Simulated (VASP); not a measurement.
# BePd (Pm-3m) in VASP: a series of runs, part 2 of 2

VASP 6.6.1.

## (5) Single point, PBEsol

This run uses another cell than the first one, of 10.58 Å³/atom.

INCAR

```
PREC = Accurate
ENCUT = 520
EDIFF = 1E-6
ISMEAR = -1
SIGMA = 0.05
LREAL = F
LASPH = T
NELM = 80
ALGO = Normal
ISIF = 2
LWAVE = F
LCHARG = T
GGA = PS
LELF = T
LVHAR = T
NBANDS = 13
```

KPOINTS

```
regular mesh
0
Gamma
  16 16 16
```

POSCAR

```
BePd
1.0
    2.7662773588      0.0000000000      0.0000000000
    0.0000000000      2.7662773588      0.0000000000
    0.0000000000      0.0000000000      2.7662773588
Be Pd
1 1
Direct
    0.0000000000      0.0000000000      0.0000000000
    0.5000000000      0.5000000000      0.5000000000
```

Potentials or basis: VASP PAW PBE potentials, release 64 (Be, Pd).

Run with:

```bash
> cat potpaw_PBE.64/Be/POTCAR potpaw_PBE.64/Pd/POTCAR > POTCAR
> mpirun -np 1 vasp_std > vasp.out
```

OUTCAR:

```text
PREC = Accurate
   ENCUT = 520
   EDIFF = 1E-6
   ISMEAR = -1
   LREAL = F
   LASPH = T
   NELM = 80
   ISIF = 2
   GGA = PS

 ion  position               nearest neighbor table
   1  0.000  0.000  0.000-   2 2.40   2 2.40   2 2.40   2 2.40   2 2.40   2 2.40   2 2.40   2 2.40

   2  0.500  0.500  0.500-   1 2.40   1 2.40   1 2.40   1 2.40   1 2.40   1 2.40   1 2.40   1 2.40

  LATTYP: Found a simple cubic cell.
 ALAT       =     2.7662773588

[... 570 lines left out ...]

 [... further k-points ...]

------------------------ aborting loop because EDIFF is reached ----------------------------------------

  FORCE on cell =-STRESS in cart. coord.  units (eV):
  Direction    XX          YY          ZZ          XY          YZ          ZX
  --------------------------------------------------------------------------------------
  -------------------------------------------------------------------------------------
  Total        0.9437130      0.9437130      0.9437130      0.0000000      0.0000000     -0.0000000
  in kB       71.4271587     71.4271587     71.4271587      0.0000000      0.0000000     -0.0000000
  external PRESSURE =      71.4271587 kB  Pullay stress =       0.0000000 kB

 VOLUME and BASIS-vectors are now :
 -----------------------------------------------------------------------------
  energy-cutoff  :      520.00
  volume of cell :       21.17
      direct lattice vectors                 reciprocal lattice vectors
     2.766277359  0.000000000  0.000000000     0.361496651  0.000000000  0.000000000
     0.000000000  2.766277359  0.000000000     0.000000000  0.361496651  0.000000000
     0.000000000  0.000000000  2.766277359     0.000000000  0.000000000  0.361496651

 POSITION                                       TOTAL-FORCE (eV/Angst)
 -----------------------------------------------------------------------------------
      0.00000      0.00000      0.00000         0.000000      0.000000      0.000000
      1.38314      1.38314      1.38314         0.000000      0.000000      0.000000
 -----------------------------------------------------------------------------------
    total drift:                                0.000000     -0.000000     -0.000000

  FREE ENERGIE OF THE ION-ELECTRON SYSTEM (eV)
  ---------------------------------------------------
  free  energy   TOTEN  =       -11.1967737327 eV

  energy  without entropy=      -11.1902717706  energy(sigma->0) =      -11.19352275
```

OSZICAR:

```text
N       E                     dE             d eps       ncg     rms          rms(c)
DAV:   1     0.478912870005E+02    0.47891E+02   -0.63542E+03  4354   0.879E+02
DAV:   2    -0.112444745438E+02   -0.59136E+02   -0.55070E+02  5065   0.190E+02
DAV:   3    -0.122998865323E+02   -0.10554E+01   -0.10535E+01  5275   0.257E+01
DAV:   4    -0.123063795733E+02   -0.64930E-02   -0.64924E-02  5212   0.231E+00
DAV:   5    -0.123065046522E+02   -0.12508E-03   -0.12508E-03  5341   0.306E-01    0.117E+01
DAV:   6    -0.113185692229E+02    0.98794E+00   -0.80435E+00  4925   0.214E+01    0.322E+00
DAV:   7    -0.112170995326E+02    0.10147E+00   -0.50735E-01  4750   0.600E+00    0.197E+00
DAV:   8    -0.111981366824E+02    0.18963E-01   -0.58033E-03  5365   0.531E-01    0.492E-01
DAV:   9    -0.111967619913E+02    0.13747E-02   -0.81789E-04  5989   0.164E-01    0.240E-02
DAV:  10    -0.111967759635E+02   -0.13972E-04   -0.13096E-05  5286   0.328E-02    0.167E-02
DAV:  11    -0.111967739113E+02    0.20522E-05   -0.70679E-07  3694   0.596E-03    0.959E-04
DAV:  12    -0.111967737327E+02    0.17862E-06   -0.67312E-08  2715   0.225E-03
   1 F= -.11196774E+02 E0= -.11193523E+02  d E =-.650196E-02
```

Wall time 15 s (1 thread of Intel Xeon Platinum 8559C (Emerald Rapids), shared host); peak memory 0.17 GiB.

Results:

- Free energy: -11.1968 eV
- Pressure: 7.1 GPa
- Band gap on the k mesh: zero (bands 6 and 7 overlap by 6.29 eV)

Caveat: the cell stands under pressure; the PAW data sets were made with another functional, which shifts forces and pressure a little.

## (6) Single point, PBEsol

This run uses another cell than the first one, of 10.45 Å³/atom.

INCAR

```
PREC = Accurate
ENCUT = 520
EDIFF = 1E-6
ISMEAR = -1
SIGMA = 0.05
LREAL = False
LASPH = True
NELM = 100
ALGO = Normal
ISIF = 2
LWAVE = False
LCHARG = False
GGA = PS
NBANDS = 13
```

KPOINTS is that of step 5.

POSCAR

```
BePd
1.0
    2.7542080930      0.0000000000      0.0000000000
    0.0000000000      2.7542080930      0.0000000000
    0.0000000000      0.0000000000      2.7542080930
Be Pd
1 1
Direct
    0.0000000000      0.0000000000      0.0000000000
    0.5000000000      0.5000000000      0.5000000000
```

Potentials or basis: VASP PAW PBE potentials, release 64 (Be, Pd).

Run with:

```bash
> cat potpaw_PBE.64/Be/POTCAR potpaw_PBE.64/Pd/POTCAR > POTCAR
> mpirun -np 1 vasp_std > vasp.out
```

Run time: 14 s. Hardware: 1 thread of Intel Xeon Platinum 8559C (Emerald Rapids), shared host; peak memory 0.16 GiB.

It converged, with:

```yaml
Free_energy: -11.1818 eV
Pressure: 10.2 GPa
Band_gap_on_the_k_mesh: zero (bands 6 and 7 overlap by 6.35 eV)
```

Levels at points of the mesh, in eV from the Fermi level:
```csv
k point,band 4,band 5,band 6,band 7,band 8,band 9
"(0.00, 0.00, 0.00)",-2.49,-2.49,-2.49,5.44,5.44,5.44
"(0.50, 0.00, 0.00)",-4.21,-4.21,-2.33,0.02,10.65,10.65
"(0.50, 0.50, 0.00)",-3.62,-2.12,-2.12,-1.34,5.84,6.55
"(0.50, 0.50, 0.50)",-1.26,-1.26,5.01,5.71,5.71,5.71
```

Caveat: the cell stands under pressure; the PAW data sets were made with another functional, which shifts forces and pressure a little.

## (7) The runs side by side

```tsv
task	cell	cutoff (eV)	gap on the mesh (eV)	pressure (GPa)
relaxation of cell and atoms	relaxed to 15 GPa from a = 2.798 Å, 2 atoms	600	none	15.0
relaxation of cell and atoms	relaxed from a = 2.813 Å, 2 atoms	600	none	0.0
single point	a = 2.736 Å, 2 atoms	520	none	15.2
single point	a = 2.766 Å, 2 atoms	520	none	7.1
single point	a = 2.754 Å, 2 atoms	520	none	10.2
```

Alike in all rows: level PBEsol; potentials or basis VASP PAW PBE potentials, release 64 (Be, Pd); no spin polarisation; k mesh 16 × 16 × 16; smearing fermi-dirac 0.05 eV.

Caveats: the PAW data sets were made with another functional, which shifts forces and pressure a little; the cell stands under pressure (at least some runs); the cell is relaxed towards a set pressure, so the run minimises the enthalpy, not the energy (at least some runs).

Total energies depend on the potentials used, so only differences within one code and one set of settings carry meaning.
